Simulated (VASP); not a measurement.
# HfAu2 (I4/mmm) in VASP: a series of runs, part 3 of 3

VASP 6.6.1. The steps go on from the part before.

## Step 5: Single point, PBEsol

INCAR

```
  PREC = Accurate
  ENCUT = 520
  EDIFF = 1E-6
  ISMEAR = 0
  SIGMA = 0.1
  LREAL = F
  LASPH = T
  NELM = 100
  ALGO = Normal
  ISIF = 2
  LWAVE = F
  LCHARG = T
  GGA = PS
  LELF = T
  LVHAR = T
  NBANDS = 41
```

KPOINTS

```
regular mesh
0
Gamma
  10 10 4
```

POSCAR

```
HfAu2
1.0
    3.5250057754      0.0000000000      0.0000000000
    0.0000000000      3.5250057754      0.0000000000
    0.0000000000      0.0000000000      8.6706281779
Hf Au
2 4
Direct
    0.0000000000      0.0000000000      0.0000000000
    0.5000000000      0.5000000000      0.5000000000
    0.5000000000      0.5000000000      0.1678875144
    0.0000000000      0.0000000000      0.3321124856
    0.0000000000      0.0000000000      0.6678875144
    0.5000000000      0.5000000000      0.8321124856
```

Potentials or basis: VASP PAW PBE potentials, release 64 (Hf_pv, Au).

The run is started by

```
$ cat potpaw_PBE.64/Hf_pv/POTCAR potpaw_PBE.64/Au/POTCAR > POTCAR
$ mpirun -np 1 vasp_std > vasp.out
```

OUTCAR:

```text
PREC = Accurate
   ENCUT = 520
   EDIFF = 1E-6
   ISMEAR = 0
   LREAL = F
   LASPH = T
   NELM = 100
   ISIF = 2
   GGA = PS

 ion  position               nearest neighbor table
   1  0.000  0.000  0.000-   4 2.88   5 2.88   3 2.89   6 2.89   3 2.89   6 2.89   3 2.89   6 2.89
                             3 2.89   6 2.89
   2  0.500  0.500  0.500-   3 2.88   6 2.88   5 2.89   4 2.89   4 2.89   5 2.89   4 2.89   5 2.89
                             4 2.89   5 2.89
   3  0.500  0.500  0.168-   4 2.87   4 2.87   4 2.87   4 2.87   2 2.88   1 2.89   1 2.89   1 2.89
                             1 2.89   6 2.91
   4  0.000  0.000  0.332-   3 2.87   3 2.87   3 2.87   3 2.87   1 2.88   2 2.89   2 2.89   2 2.89
                             2 2.89   5 2.91
   5  0.000  0.000  0.668-   6 2.87   6 2.87   6 2.87   6 2.87   1 2.88   2 2.89   2 2.89   2 2.89
                             2 2.89   4 2.91
   6  0.500  0.500  0.832-   5 2.87   5 2.87   5 2.87   5 2.87   2 2.88   1 2.89   1 2.89   1 2.89
                             1 2.89   3 2.91

  LATTYP: Found a simple tetragonal cell.
 ALAT       =     3.5250057754
 C/A-ratio  =     2.4597486445

  Lattice vectors:

 A1 = (   3.5250057754,   0.0000000000,   0.0000000000)
 A2 = (   0.0000000000,   3.5250057754,   0.0000000000)
 A3 = (   0.0000000000,   0.0000000000,   8.6706281779)

Analysis of symmetry for initial positions (statically):
=====================================================================
 Subroutine PRICEL returns following result:

  LATTYP: Found a body centered tetragonal cell.
 ALAT       =     3.5250057754
 C/A-ratio  =     2.4597486445

  Lattice vectors:

 A1 = (  -1.7625028877,   1.7625028877,   4.3353140889)
 A2 = (   1.7625028877,  -1.7625028877,   4.3353140889)
 A3 = (   1.7625028877,   1.7625028877,  -4.3353140889)

   2 primitive cells build up your supercell.

 Routine SETGRP: Setting up the symmetry group for a
 simple tetragonal supercell.

 Subroutine GETGRP returns: Found 16 space group operations
 (whereof 16 operations were pure point group operations)
 out of a pool of 16 trial point group operations.

The static configuration has the point symmetry D_4h.

Analysis of symmetry for dynamics (positions and initial velocities):
=====================================================================
 Subroutine PRICEL returns following result:

  LATTYP: Found a body centered tetragonal cell.
 ALAT       =     3.5250057754
 C/A-ratio  =     2.4597486445

  Lattice vectors:

 A1 = (  -1.7625028877,   1.7625028877,   4.3353140889)
 A2 = (   1.7625028877,  -1.7625028877,   4.3353140889)
 A3 = (   1.7625028877,   1.7625028877,  -4.3353140889)

   2 primitive cells build up your supercell.

 Routine SETGRP: Setting up the symmetry group for a
 simple tetragonal supercell.

 Subroutine GETGRP returns: Found 16 space group operations
 (whereof 16 operations were pure point group operations)
 out of a pool of 16 trial point group operations.

The dynamic configuration has the point symmetry D_4h.

 Subroutine INISYM returns: Found 16 space group operations
 (whereof 16 operations are pure point group operations),
 and found     2 'primitive' translations

[... 48 lines left out ...]

 Found     63 irreducible k-points:

 Following reciprocal coordinates:
            Coordinates               Weight
  0.000000  0.000000  0.000000      1.000000
  0.100000  0.000000  0.000000      4.000000
  0.200000  0.000000  0.000000      4.000000
  0.300000  0.000000  0.000000      4.000000
  0.400000  0.000000  0.000000      4.000000
  0.500000  0.000000  0.000000      2.000000
[... 16 lines left out ...]
  0.100000  0.000000  0.250000      8.000000
  0.200000  0.000000  0.250000      8.000000
 [... further k-points ...]
   k-points           NKPTS =     63   k-points in BZ     NKDIM =     63   number of bands    NBANDS=     41
   number of dos      NEDOS =    301   number of ions     NIONS =      6
   total plane-waves  NPLWV =  50176
   dimension x,y,z NGX =    28 NGY =   28 NGZ =   64
   dimension x,y,z NGXF=    56 NGYF=   56 NGZF=  128
   ions per type =               2   4
   NGX,Y,Z   is equivalent  to a cutoff of  13.21, 13.21, 12.27 a.u.
   NGXF,Y,Z  is equivalent  to a cutoff of  26.41, 26.41, 24.54 a.u.
 SYSTEM =  unknown system
   PREC   = accura    normal or accurate (medium, high low for compatibility)
   ISTART =      0    job   : 0-new  1-cont  2-samecut
   ICHARG =      2    charge: 1-file 2-atom 10-const
   ISPIN  =      1    spin polarized calculation?
   LNONCOLLINEAR =      F non collinear calculations
   LSORBIT =      F    spin-orbit coupling
   LASPH  =      T    aspherical Exc in radial PAW
   ENCUT  =  520.0 eV  38.22 Ry    6.18 a.u.   6.55  6.55 16.12*2*pi/ulx,y,z
   NELM   =    100;   NELMIN=  2; NELMDL= -5     # of ELM steps
   EDIFF  = 0.1E-05   stopping-criterion for ELM
   LREAL  =      F    real-space projection
   EDIFFG = 0.1E-04   stopping-criterion for IOM
   NSW    =      0    number of steps for IOM
   IBRION =     -1    ionic relax: 0-MD 1-quasi-New 2-CG
   NFREE  =      0    steps in history (QN), initial steepest desc. (CG)
   ISIF   =      2    stress and relaxation
   ISYM   =      2    0-nonsym 1-usesym 2-fastsym
   POTIM  = 0.5000    time-step for ionic-motion
   TEBEG  =    0.0;   TEEND  =   0.0 temperature during run
   PSTRESS=    0.0 pullay stress
   NELECT =      64.0000    total number of electrons
   NUPDOWN=      -1.0000    fix difference up-down
   EMIN   =  10.00;   EMAX   =-10.00  energy-range for DOS
   EFERMI =   0.00;   METHOD = LEGACY
   ISMEAR =     0;   SIGMA  =   0.10  broadening in eV -4-tet -1-fermi 0-gaus
   EFERMI_NEDOS =   21; number of points for ismear=-14 and -15
   IALGO  =     38    algorithm
   IMIX   =      4    mixing-type and parameters
     AMIX     =   0.40;   BMIX     =  1.00
     AMIX_MAG =   1.60;   BMIX_MAG =  1.00
  volume/ion in A,a.u.               =      17.96       121.18
  Fermi-wavevector in a.u.,A,eV,Ry     =   1.376189  2.600620 25.768021  1.893896
  Thomas-Fermi vector in A             =   2.501456
   LORBIT       =      0    0 simple, 1 ext, 2 COOP (PROOUT), +10 PAW based schemes
   GGA     = PS    functional components
   LHFCALC =     F    Hartree Fock is set to
   AEXX    =    0.0000 exact exchange contribution
   IVDW    =     0    specifies the selected vdW correction
   LEPSILON=     F    determine dielectric tensor
   LRPA    =     F    only Hartree local field effects (RPA)
 non-spin polarized calculation
 Gauss-broadening in eV      SIGMA  =   0.10
  energy-cutoff  :      520.00
  volume of cell :      107.74
 maximum number of plane-waves:      2961
 NGX is ok and might be reduce to    28
   NGX = 13   NGY = 13   NGZ = 33

 number of electron      64.0000016 magnetization

 Free energy of the ion-electron system (eV)
  ---------------------------------------------------
  ext. energy  EPLUGINS =         0.00000000
  ---------------------------------------------------
  free energy    TOTEN  =       -40.45600921 eV

  energy without entropy =      -40.44103253  energy(sigma->0) =      -40.44852087

 E-fermi :   8.9369     XC(G=0): -12.5633

 val. band max:        8.9247346667   @ k =   0.1000   0.0000   0.5000
 cond. band min:       8.9416320243   @ k =   0.0000   0.0000   0.5000
 fundamental gap:      0.0168973576
 Fermi energy:         8.9368989314

 k-point     1 :       0.0000    0.0000    0.0000
  band No.  band energies     occupation
      1     -22.7664      2.00000
      2     -22.7547      2.00000
      3     -22.6722      2.00000
      4     -22.6722      2.00000
      5     -22.6705      2.00000
      6     -22.6705      2.00000
[... 1045 lines left out ...]
     40      11.7422      0.00000
     41      12.4643      0.00000

 [... further k-points ...]

------------------------ aborting loop because EDIFF is reached ----------------------------------------

  FORCE on cell =-STRESS in cart. coord.  units (eV):
  Direction    XX          YY          ZZ          XY          YZ          ZX
  --------------------------------------------------------------------------------------
  -------------------------------------------------------------------------------------
  Total       -0.5733610     -0.5733610     -0.8268056      0.0000000      0.0000000      0.0000000
  in kB       -8.5264552     -8.5264552    -12.2954319      0.0000000      0.0000000      0.0000000
  external PRESSURE =      -9.7827807 kB  Pullay stress =       0.0000000 kB

 VOLUME and BASIS-vectors are now :
 -----------------------------------------------------------------------------
  energy-cutoff  :      520.00
  volume of cell :      107.74
      direct lattice vectors                 reciprocal lattice vectors
     3.525005775  0.000000000  0.000000000     0.283687478  0.000000000  0.000000000
     0.000000000  3.525005775  0.000000000     0.000000000  0.283687478  0.000000000
     0.000000000  0.000000000  8.670628178     0.000000000  0.000000000  0.115331897

 POSITION                                       TOTAL-FORCE (eV/Angst)
 -----------------------------------------------------------------------------------
      0.00000      0.00000      0.00000        -0.000000     -0.000000      0.000000
      1.76250      1.76250      4.33531         0.000000     -0.000000      0.000000
      1.76250      1.76250      1.45569         0.000000      0.000000     -0.030961
      0.00000      0.00000      2.87962         0.000000      0.000000      0.030961
      0.00000      0.00000      5.79100        -0.000000      0.000000     -0.030961
      1.76250      1.76250      7.21494        -0.000000     -0.000000      0.030961
 -----------------------------------------------------------------------------------
    total drift:                                0.000000      0.000000      0.000000

  FREE ENERGIE OF THE ION-ELECTRON SYSTEM (eV)
  ---------------------------------------------------
  free  energy   TOTEN  =       -40.4560092061 eV

  energy  without entropy=      -40.4410325262  energy(sigma->0) =      -40.44852087
```

OSZICAR:

```text
N       E                     dE             d eps       ncg     rms          rms(c)
DAV:   1     0.389166585037E+03    0.38917E+03   -0.33159E+04  5166   0.152E+03
DAV:   2    -0.275850844053E+02   -0.41675E+03   -0.39450E+03  5774   0.367E+02
DAV:   3    -0.438950316547E+02   -0.16310E+02   -0.15892E+02  6042   0.604E+01
DAV:   4    -0.441633693503E+02   -0.26834E+00   -0.26670E+00  5810   0.786E+00
DAV:   5    -0.441672500450E+02   -0.38807E-02   -0.38789E-02  5959   0.904E-01    0.810E+01
DAV:   6    -0.410437691496E+02    0.31235E+01   -0.10085E+01  5638   0.186E+01    0.420E+01
DAV:   7    -0.406192865794E+02    0.42448E+00   -0.24348E+00  5490   0.666E+00    0.113E+01
DAV:   8    -0.404684346759E+02    0.15085E+00   -0.65502E-01  5594   0.472E+00    0.261E+00
DAV:   9    -0.404578834042E+02    0.10551E-01   -0.10999E-01  5825   0.152E+00    0.326E+00
DAV:  10    -0.404560514186E+02    0.18320E-02   -0.36873E-03  5682   0.309E-01    0.545E-01
DAV:  11    -0.404560220386E+02    0.29380E-04   -0.32601E-04  5900   0.791E-02    0.286E-01
DAV:  12    -0.404560110191E+02    0.11020E-04   -0.77399E-05  5918   0.481E-02    0.144E-01
DAV:  13    -0.404560091367E+02    0.18824E-05   -0.17012E-05  5695   0.178E-02    0.107E-02
DAV:  14    -0.404560092061E+02   -0.69425E-07   -0.64929E-07  3069   0.377E-03
   1 F= -.40456009E+02 E0= -.40448521E+02  d E =-.149767E-01
```

Run time: 2.2 min. Hardware: 1 thread of AMD EPYC 9R45 (Zen 5), shared host; peak memory 0.33 GiB.

What came out:

```yaml
Free_energy: -40.4560 eV
Pressure: -1.0 GPa
Largest_force: 0.031 eV/Å
Band_gap_on_the_k_mesh: zero (bands 32 and 33 overlap by 0.49 eV)
```

Forces in eV/Å, atoms in the order of the input:
```
Hf   0.000  0.000  0.000
Hf   0.000  0.000  0.000
Au   0.000  0.000 -0.031
Au   0.000  0.000  0.031
Au   0.000  0.000 -0.031
Au   0.000  0.000  0.031
```

Stress tensor (GPa, compression positive):
```
-0.85  0.00  0.00
 0.00 -0.85  0.00
 0.00  0.00 -1.23
```

Levels at points of the mesh, in eV from the Fermi level:
| k point | band 29 | band 30 | band 31 | band 32 | band 33 | band 34 | band 35 | band 36 |
| --- | --- | --- | --- | --- | --- | --- | --- | --- |
| (0.00, 0.00, 0.00) | -3.65 | -2.33 | -0.09 | 0.09 | 0.39 | 0.39 | 1.41 | 2.35 |
| (0.50, 0.00, 0.00) | -3.12 | -3.12 | -2.09 | -2.09 | 0.28 | 0.28 | 1.26 | 1.26 |
| (0.50, 0.50, 0.00) | -2.62 | -2.62 | -1.74 | -1.74 | 0.81 | 0.81 | 0.82 | 0.82 |
| (0.00, 0.00, 0.50) | -3.37 | -3.37 | 0.00 | 0.00 | 0.97 | 0.97 | 0.97 | 0.97 |
| (0.50, 0.00, 0.50) | -3.22 | -3.22 | -0.45 | -0.45 | -0.40 | -0.40 | 1.10 | 1.10 |
| (0.50, 0.50, 0.50) | -2.34 | -2.34 | -2.34 | -2.34 | -0.12 | -0.12 | 2.63 | 2.63 |

Caveat: the PAW data sets were made with another functional, which shifts forces and pressure a little; spin-orbit coupling is left out, which moves the levels of the heavy elements.

## Step 6: Summary

```tsv
cell	k mesh	gap on the mesh (eV)	pressure (GPa)	largest force (eV/Å)
a = 5.001 Å, angles 138.7, 138.7, 59.8°, 3 atoms, atomic positions A	16 × 16 × 16	none	-1.0	0.03
a = 3.384, b = 3.384, c = 9.098 Å, 6 atoms, atomic positions B	10 × 10 × 4	none	5.2	0.04
a = 3.384, b = 3.384, c = 8.879 Å, 6 atoms, atomic positions B	10 × 10 × 4	none	10.2	-
a = 3.525, b = 3.525, c = 8.671 Å, 6 atoms, atomic positions B	10 × 10 × 4	none	-1.0	0.03
```

Alike in all rows: task single point; level PBEsol; potentials or basis VASP PAW PBE potentials, release 64 (Hf_pv, Au); no spin polarisation; cutoff (eV) 520; smearing gaussian 0.1 eV.

Caveats: the PAW data sets were made with another functional, which shifts forces and pressure a little; spin-orbit coupling is left out, which moves the levels of the heavy elements; the cell stands under pressure (at least some runs).

Absolute energies hang on the potentials; compare differences alone.
